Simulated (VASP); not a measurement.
# YTe (I4/mmm) in VASP: notebook

YTe is run at these levels: PBEsol; tasks: single point.

All numbers are computed with VASP 6.6.1; they aren't measurements. Logs are shortened: lines on timing, memory, paths and dates and some standing lists are left out, and cuts for length are marked.

### 1 The cell of the first run

It takes space group I4/mmm (No. 139, tetragonal). The conventional cell has a = 4.224 Å, b = 4.224 Å, c = 6.095 Å, α = 90.00°, β = 90.00°, γ = 90.00°. Y (site symmetry 4/mmm) has 6 Te at 2.99 to 3.05 Å within 3.9 Å. Within 3.9 Å of Te (site symmetry 4/mmm) lie 6 Y at 2.99 to 3.05 Å.

### 2 Single point, PBEsol (equal xx and yy strain of -2 %)

INCAR reads:

```
ALGO = Normal ; EDIFF = 1E-7
ENCUT = 520 ; GGA = PS
ISIF = 2 ; ISMEAR = -1
LASPH = True ; LCHARG = False
LREAL = False ; LWAVE = False
NBANDS = 16 ; NELM = 80
PREC = Accurate ; SIGMA = 0.05
```

KPOINTS reads:

```
k-points
0
Gamma
  12 12 12
```

POSCAR reads:

```
YTe
1.0
    0.0000000000      2.9865500000      3.0475000000
    2.9865500000      0.0000000000      3.0475000000
    2.9865500000      2.9865500000      0.0000000000
Y Te
1 1
Direct
    0.0000000000      0.0000000000      0.0000000000
    0.5000000000      0.5000000000      0.5000000000
```

Potentials or basis: VASP PAW PBE potentials, release 64 (Y_sv, Te).

The run is started by

```bash
$ cat potpaw_PBE.64/Y_sv/POTCAR potpaw_PBE.64/Te/POTCAR > POTCAR
$ mpirun -np 1 vasp_std > vasp.out
```

OUTCAR:

```text
EDIFF = 1E-7
   ENCUT = 520
   GGA = PS
   ISIF = 2
   ISMEAR = -1
   LASPH = True
   LREAL = False
   NELM = 80
   PREC = Accurate

 ion  position               nearest neighbor table
   1  0.000  0.000  0.000-   2 2.99   2 2.99   2 2.99   2 2.99   2 3.05   2 3.05
   2  0.500  0.500  0.500-   1 2.99   1 2.99   1 2.99   1 2.99   1 3.05   1 3.05

  LATTYP: Found a body centered tetragonal cell.
 ALAT       =     4.2236195147
 C/A-ratio  =     1.4430750636

  Lattice vectors:

 A1 = (  -2.9865500000,   0.0000000000,   3.0475000000)
 A2 = (   2.9865500000,   0.0000000000,   3.0475000000)
 A3 = (   0.0000000000,   2.9865500000,  -3.0475000000)

Analysis of symmetry for initial positions (statically):
=====================================================================
 Subroutine PRICEL returns:
 Original cell was already a primitive cell.

 Routine SETGRP: Setting up the symmetry group for a
 body centered tetragonal supercell.

 Subroutine GETGRP returns: Found 16 space group operations
 (whereof 16 operations were pure point group operations)
 out of a pool of 16 trial point group operations.

The static configuration has the point symmetry D_4h.

Analysis of symmetry for dynamics (positions and initial velocities):
=====================================================================
 Subroutine PRICEL returns:
 Original cell was already a primitive cell.

 Routine SETGRP: Setting up the symmetry group for a
 body centered tetragonal supercell.

 Subroutine GETGRP returns: Found 16 space group operations
 (whereof 16 operations were pure point group operations)
 out of a pool of 16 trial point group operations.

The dynamic configuration has the point symmetry D_4h.

 Subroutine INISYM returns: Found 16 space group operations
 (whereof 16 operations are pure point group operations),
 and found     1 'primitive' translations

----------------------------------------------------------------------------------------

                                     Primitive cell

  volume of cell :      54.3642

  direct lattice vectors                    reciprocal lattice vectors
     0.000000000  2.986550000  3.047500000    -0.167417254  0.167417254  0.164068909
     2.986550000  0.000000000  3.047500000     0.167417254 -0.167417254  0.164068909
     2.986550000  2.986550000  0.000000000     0.167417254  0.167417254 -0.164068909
[... 75 lines left out ...]
   PREC   = accura    normal or accurate (medium, high low for compatibility)
   ISTART =      0    job   : 0-new  1-cont  2-samecut
   ICHARG =      2    charge: 1-file 2-atom 10-const
   ISPIN  =      1    spin polarized calculation?
   LNONCOLLINEAR =      F non collinear calculations
   LSORBIT =      F    spin-orbit coupling
   LASPH  =      T    aspherical Exc in radial PAW
   ENCUT  =  520.0 eV  38.22 Ry    6.18 a.u.   7.93  7.93  7.85*2*pi/ulx,y,z
   NELM   =     80;   NELMIN=  2; NELMDL= -5     # of ELM steps
   EDIFF  = 0.1E-06   stopping-criterion for ELM
   LREAL  =      F    real-space projection
   EDIFFG = 0.1E-05   stopping-criterion for IOM
   NSW    =      0    number of steps for IOM
   IBRION =     -1    ionic relax: 0-MD 1-quasi-New 2-CG
   NFREE  =      0    steps in history (QN), initial steepest desc. (CG)
   ISIF   =      2    stress and relaxation
   ISYM   =      2    0-nonsym 1-usesym 2-fastsym
   POTIM  = 0.5000    time-step for ionic-motion
   TEBEG  =    0.0;   TEEND  =   0.0 temperature during run
   PSTRESS=    0.0 pullay stress
   NELECT =      17.0000    total number of electrons
   NUPDOWN=      -1.0000    fix difference up-down
   EMIN   =  10.00;   EMAX   =-10.00  energy-range for DOS
   EFERMI =   0.00;   METHOD = LEGACY
   ISMEAR =    -1;   SIGMA  =   0.05  broadening in eV -4-tet -1-fermi 0-gaus
   EFERMI_NEDOS =   21; number of points for ismear=-14 and -15
   IALGO  =     38    algorithm
   IMIX   =      4    mixing-type and parameters
     AMIX     =   0.40;   BMIX     =  1.00
     AMIX_MAG =   1.60;   BMIX_MAG =  1.00
  volume/ion in A,a.u.               =      27.18       183.43
  Fermi-wavevector in a.u.,A,eV,Ry     =   1.111186  2.099837 16.799576  1.234734
  Thomas-Fermi vector in A             =   2.247746
   LORBIT       =      0    0 simple, 1 ext, 2 COOP (PROOUT), +10 PAW based schemes
   GGA     = PS    functional components
   LHFCALC =     F    Hartree Fock is set to
   AEXX    =    0.0000 exact exchange contribution
   IVDW    =     0    specifies the selected vdW correction
   LEPSILON=     F    determine dielectric tensor
   LRPA    =     F    only Hartree local field effects (RPA)
 non-spin polarized calculation
  energy-cutoff  :      520.00
  volume of cell :       54.36
 maximum number of plane-waves:      1479
   NGX = 15   NGY = 15   NGZ = 15

 number of electron      17.0000000 magnetization

 Free energy of the ion-electron system (eV)
  ---------------------------------------------------
  ext. energy  EPLUGINS =         0.00000000
  ---------------------------------------------------
  free energy    TOTEN  =       -13.07539720 eV

  energy without entropy =      -13.06866892  energy(sigma->0) =      -13.07203306

 E-fermi :   7.2314     XC(G=0): -10.2175

 val. band max:        7.1722928638   @ k =  -0.2500   0.2500   0.1667
 cond. band min:       7.2391931960   @ k =   0.1667   0.0000   0.0000
 fundamental gap:      0.0669003322
 Fermi energy:         7.2314346730

 k-point     1 :       0.0000    0.0000    0.0000
  band No.  band energies     occupation
      1     -36.3220      2.00000
      2     -16.3569      2.00000
      3     -16.3569      2.00000
      4     -16.3528      2.00000
      5      -6.1787      2.00000
      6       5.0665      2.00000
[... 433 lines left out ...]
      3     -16.3923      2.00000
      4     -16.3659      2.00000
      5      -4.9551      2.00000
      6       1.0603      2.00000
[... 8 lines left out ...]
     15      13.4364      0.00000
     16      14.0684      0.00000

 [... further k-points ...]
[... 5 lines left out ...]
  --------------------------------------------------------------------------------------
  -------------------------------------------------------------------------------------
  Total        1.3076272      1.3076272     -0.0019416      0.0000000     -0.0000000      0.0000000
  in kB       38.5372952     38.5372952     -0.0572205      0.0000000     -0.0000000      0.0000000
  external PRESSURE =      25.6724566 kB  Pullay stress =       0.0000000 kB

 VOLUME and BASIS-vectors are now :
 -----------------------------------------------------------------------------
  energy-cutoff  :      520.00
  volume of cell :       54.36
      direct lattice vectors                 reciprocal lattice vectors
     0.000000000  2.986550000  3.047500000    -0.167417254  0.167417254  0.164068909
     2.986550000  0.000000000  3.047500000     0.167417254 -0.167417254  0.164068909
     2.986550000  2.986550000  0.000000000     0.167417254  0.167417254 -0.164068909

 POSITION                                       TOTAL-FORCE (eV/Angst)
 -----------------------------------------------------------------------------------
      0.00000      0.00000      0.00000        -0.000000      0.000000     -0.000000
      2.98655      2.98655      3.04750         0.000000     -0.000000      0.000000
 -----------------------------------------------------------------------------------
    total drift:                                0.000000     -0.000000     -0.000000

  FREE ENERGIE OF THE ION-ELECTRON SYSTEM (eV)
  ---------------------------------------------------
  free  energy   TOTEN  =       -13.0753971951 eV

  energy  without entropy=      -13.0686689161  energy(sigma->0) =      -13.07203306
```

OSZICAR:

```text
N       E                     dE             d eps       ncg     rms          rms(c)
DAV:   1     0.548933998444E+02    0.54893E+02   -0.75258E+03  5216   0.942E+02
DAV:   2    -0.105135509475E+02   -0.65407E+02   -0.61960E+02  7008   0.193E+02
DAV:   3    -0.134616744050E+02   -0.29481E+01   -0.29260E+01  7384   0.309E+01
DAV:   4    -0.135530360771E+02   -0.91362E-01   -0.91331E-01  6816   0.544E+00
DAV:   5    -0.135548865031E+02   -0.18504E-02   -0.18503E-02  7200   0.659E-01    0.250E+01
DAV:   6    -0.131369968069E+02    0.41789E+00   -0.54235E-01  6104   0.423E+00    0.175E+01
DAV:   7    -0.130970891671E+02    0.39908E-01   -0.45213E-01  7088   0.384E+00    0.273E+00
DAV:   8    -0.130758691484E+02    0.21220E-01   -0.12089E-01  5720   0.213E+00    0.332E-01
DAV:   9    -0.130755783432E+02    0.29081E-03   -0.58783E-03  6288   0.519E-01    0.242E-01
DAV:  10    -0.130754023477E+02    0.17600E-03   -0.57320E-04  6648   0.139E-01    0.175E-01
DAV:  11    -0.130753971130E+02    0.52346E-05   -0.66888E-05  5688   0.650E-02    0.483E-02
DAV:  12    -0.130753976498E+02   -0.53680E-06   -0.61528E-06  7160   0.159E-02    0.468E-02
DAV:  13    -0.130753973946E+02    0.25526E-06   -0.69400E-06  8120   0.163E-02    0.121E-02
DAV:  14    -0.130753975111E+02   -0.11649E-06   -0.39207E-07  6296   0.441E-03    0.799E-03
DAV:  15    -0.130753972404E+02    0.27063E-06   -0.16771E-07  5192   0.263E-03    0.109E-03
DAV:  16    -0.130753971951E+02    0.45322E-07   -0.52405E-08  2960   0.136E-03
   1 F= -.13075397E+02 E0= -.13072033E+02  d E =-.672828E-02
```

Run time: 52 s. Hardware: 1 thread of Intel Xeon 6975P-C (Granite Rapids), shared host; peak memory 0.31 GiB.

What came out:

| Quantity | Value |
| --- | --- |
| Free energy | -13.0754 eV |
| Pressure | 2.6 GPa |
| Band gap on the k mesh | zero (an odd number of electrons rules out a gap without spin polarisation) |

Stress tensor (GPa, compression positive):
```
 3.85  0.00  0.00
 0.00  3.85  0.00
 0.00  0.00 -0.01
```

Caveat: the cell differs from its parent crystal (equal xx and yy strain of -2 %); the PAW data sets were made with another functional, which shifts forces and pressure a little; spin-orbit coupling is left out, which moves the levels of the heavy elements.

### 3 Single point, PBEsol (zz strain of -2 %)

INCAR reads:

```
ALGO     = Normal         # electronic algorithm
EDIFF    = 1E-6           # SCF threshold, eV
ENCUT    = 520            # plane-wave cutoff, eV
GGA      = PS             # functional
ISIF     = 2              # what is computed and relaxed
ISMEAR   = -1             # smearing method
LASPH    = True           # aspherical terms in the spheres
LCHARG   = False          # write CHGCAR
LREAL    = False          # projectors in reciprocal space
LWAVE    = False          # write WAVECAR
NBANDS   = 16             # bands
NELM     = 60             # most SCF steps
PREC     = Accurate       # precision mode
SIGMA    = 0.05           # smearing width, eV
```

KPOINTS is that of step 2.

POSCAR reads:

```
YTe
1.0
    0.0000000000      3.0475000000      2.9865500000
    3.0475000000      0.0000000000      2.9865500000
    3.0475000000      3.0475000000      0.0000000000
Y Te
1 1
Direct
    0.0000000000      0.0000000000      0.0000000000
    0.5000000000      0.5000000000      0.5000000000
```

Potentials or basis: VASP PAW PBE potentials, release 64 (Y_sv, Te).

The run is started by

```bash
$ cat potpaw_PBE.64/Y_sv/POTCAR potpaw_PBE.64/Te/POTCAR > POTCAR
$ mpirun -np 1 vasp_std > vasp.out
```

Run time: 35 s. Hardware: 1 thread of Intel Xeon 6975P-C (Granite Rapids), shared host; peak memory 0.31 GiB.

It converged, with:

```
Free energy            : -13.0874 eV
Pressure               : 1.1 GPa
Band gap on the k mesh : zero (an odd number of electrons rules out a gap without spin polarisation)
```

Stress tensor (GPa, compression positive):
```
-0.17  0.00  0.00
 0.00 -0.17  0.00
 0.00  0.00  3.59
```

Levels at points of the mesh, in eV from the Fermi level:
```tsv
k point	band 5	band 6	band 7	band 8	band 9	band 10	band 11	band 12	band 13	band 14
(0.00, 0.00, 0.00)	-13.34	-2.18	-2.18	-2.14	-0.35	-0.35	-0.20	0.30	0.35	1.62
(0.50, 0.00, 0.00)	-12.13	-6.45	-4.21	-4.21	1.57	1.78	1.84	1.97	4.50	4.73
(0.50, 0.50, 0.00)	-12.46	-5.11	-3.40	-3.40	-2.01	1.33	1.51	2.61	2.61	3.46
(0.50, 0.00, 0.50)	-12.49	-5.21	-3.30	-3.29	-2.01	1.25	1.58	2.58	2.67	3.42
```

Caveat: the cell differs from its parent crystal (zz strain of -2 %); the PAW data sets were made with another functional, which shifts forces and pressure a little; spin-orbit coupling is left out, which moves the levels of the heavy elements.

### 4 Single point, PBEsol (equal xx and yy strain of -1 %)

Changes to INCAR since step 3:

```diff
@@ -11,3 +11,3 @@
 NBANDS   = 16             # bands
-NELM     = 60             # most SCF steps
+NELM     = 100            # most SCF steps
 PREC     = Accurate       # precision mode
```

KPOINTS is that of step 3.

POSCAR reads:

```
YTe
1.0
    0.0000000000      3.0170250000      3.0475000000
    3.0170250000      0.0000000000      3.0475000000
    3.0170250000      3.0170250000      0.0000000000
Y Te
1 1
Direct
    0.0000000000      0.0000000000      0.0000000000
    0.5000000000      0.5000000000      0.5000000000
```

Potentials or basis: VASP PAW PBE potentials, release 64 (Y_sv, Te).

The run is started by

```bash
$ cat potpaw_PBE.64/Y_sv/POTCAR potpaw_PBE.64/Te/POTCAR > POTCAR
$ mpirun -np 1 vasp_std > vasp.out
```

OUTCAR:

```text
EDIFF = 1E-6
   ENCUT = 520
   GGA = PS
   ISIF = 2
   ISMEAR = -1
   LASPH = True
   LREAL = False
   NELM = 100
   PREC = Accurate

 ion  position               nearest neighbor table
   1  0.000  0.000  0.000-   2 3.02   2 3.02   2 3.02   2 3.02   2 3.05   2 3.05
   2  0.500  0.500  0.500-   1 3.02   1 3.02   1 3.02   1 3.02   1 3.05   1 3.05

  LATTYP: Found a body centered tetragonal cell.
 ALAT       =     4.2667176730
 C/A-ratio  =     1.4284985479

  Lattice vectors:

 A1 = (  -3.0170250000,   0.0000000000,   3.0475000000)
 A2 = (   3.0170250000,   0.0000000000,   3.0475000000)
 A3 = (   0.0000000000,   3.0170250000,  -3.0475000000)

Analysis of symmetry for initial positions (statically):
=====================================================================
 Subroutine PRICEL returns:
 Original cell was already a primitive cell.

 Routine SETGRP: Setting up the symmetry group for a
 body centered tetragonal supercell.

 Subroutine GETGRP returns: Found 16 space group operations
 (whereof 16 operations were pure point group operations)
 out of a pool of 16 trial point group operations.
[... 156 lines left out ...]
  ext. energy  EPLUGINS =         0.00000000
  ---------------------------------------------------
  free energy    TOTEN  =       -13.09407695 eV

  energy without entropy =      -13.08742167  energy(sigma->0) =      -13.09074931

 E-fermi :   7.0587     XC(G=0): -10.1290

 val. band max:        6.9857333133   @ k =  -0.2500   0.2500   0.1667
 cond. band min:       7.0717258497   @ k =   0.1667   0.0000   0.0000
 fundamental gap:      0.0859925365
 Fermi energy:         7.0586508635

 k-point     1 :       0.0000    0.0000    0.0000
  band No.  band energies     occupation
      1     -36.5662      2.00000
      2     -16.5914      2.00000
      3     -16.5914      2.00000
      4     -16.5900      2.00000
      5      -6.2809      2.00000
      6       4.8804      2.00000
[... 433 lines left out ...]
      3     -16.6248      2.00000
      4     -16.6016      2.00000
      5      -5.1203      2.00000
      6       0.9594      2.00000
[... 8 lines left out ...]
     15      13.2072      0.00000
     16      13.6985      0.00000

 [... further k-points ...]
[... 5 lines left out ...]
  --------------------------------------------------------------------------------------
  -------------------------------------------------------------------------------------
  Total        0.5561542      0.5561542     -0.0635216      0.0000000     -0.0000000      0.0000000
  in kB       16.0610636     16.0610636     -1.8344268      0.0000000     -0.0000000      0.0000000
  external PRESSURE =      10.0959001 kB  Pullay stress =       0.0000000 kB

 VOLUME and BASIS-vectors are now :
 -----------------------------------------------------------------------------
  energy-cutoff  :      520.00
  volume of cell :       55.48
      direct lattice vectors                 reciprocal lattice vectors
     0.000000000  3.017025000  3.047500000    -0.165726171  0.165726171  0.164068909
     3.017025000  0.000000000  3.047500000     0.165726171 -0.165726171  0.164068909
     3.017025000  3.017025000  0.000000000     0.165726171  0.165726171 -0.164068909

 POSITION                                       TOTAL-FORCE (eV/Angst)
 -----------------------------------------------------------------------------------
      0.00000      0.00000      0.00000         0.000000     -0.000000      0.000000
      3.01702      3.01702      3.04750        -0.000000      0.000000     -0.000000
 -----------------------------------------------------------------------------------
    total drift:                                0.000000     -0.000000     -0.000000

  FREE ENERGIE OF THE ION-ELECTRON SYSTEM (eV)
  ---------------------------------------------------
  free  energy   TOTEN  =       -13.0940769492 eV

  energy  without entropy=      -13.0874216730  energy(sigma->0) =      -13.09074931
```

stdout:

```text
POSCAR found type information on POSCAR Y Te
 POSCAR found :  2 types and       2 ions
 scaLAPACK will be used
 -----------------------------------------------------------------------------
|                                                                             |
|                                                                             |
|     You enforced a specific xc type in the INCAR file but a different       |
|     I HOPE YOU KNOW WHAT YOU ARE DOING!                                     |
|                                                                             |
 -----------------------------------------------------------------------------

 LDA part: xc-table for (Slater+PW92), standard interpolation
 POSCAR, INCAR and KPOINTS ok, starting setup
 FFT: planning ... GRIDC
 FFT: planning ... GRID_SOFT
 FFT: planning ... GRID
 WAVECAR not read
 entering main loop
```

Wall time 40 s (1 thread of Intel Xeon 6975P-C (Granite Rapids), shared host); peak memory 0.31 GiB.

Results:

| Property | Result |
| --- | --- |
| Free energy | -13.0941 eV |
| Pressure | 1.0 GPa |
| Band gap on the k mesh | zero (an odd number of electrons rules out a gap without spin polarisation) |

Levels at points of the mesh, in eV from the Fermi level:
| k point | band 7 | band 8 | band 9 | band 10 | band 11 | band 12 |
| --- | --- | --- | --- | --- | --- | --- |
| (0.00, 0.00, 0.00) | -2.16 | -2.16 | -0.35 | -0.27 | -0.27 | 0.31 |
| (0.50, 0.00, 0.00) | -4.21 | -4.20 | 1.58 | 1.80 | 1.82 | 1.97 |
| (0.50, 0.50, 0.00) | -3.30 | -3.30 | -2.01 | 1.27 | 1.55 | 2.63 |
| (0.50, 0.00, 0.50) | -3.35 | -3.34 | -2.01 | 1.29 | 1.54 | 2.59 |

Caveat: the cell differs from its parent crystal (equal xx and yy strain of -1 %); the PAW data sets were made with another functional, which shifts forces and pressure a little; spin-orbit coupling is left out, which moves the levels of the heavy elements.

[end of part 1 of 2]
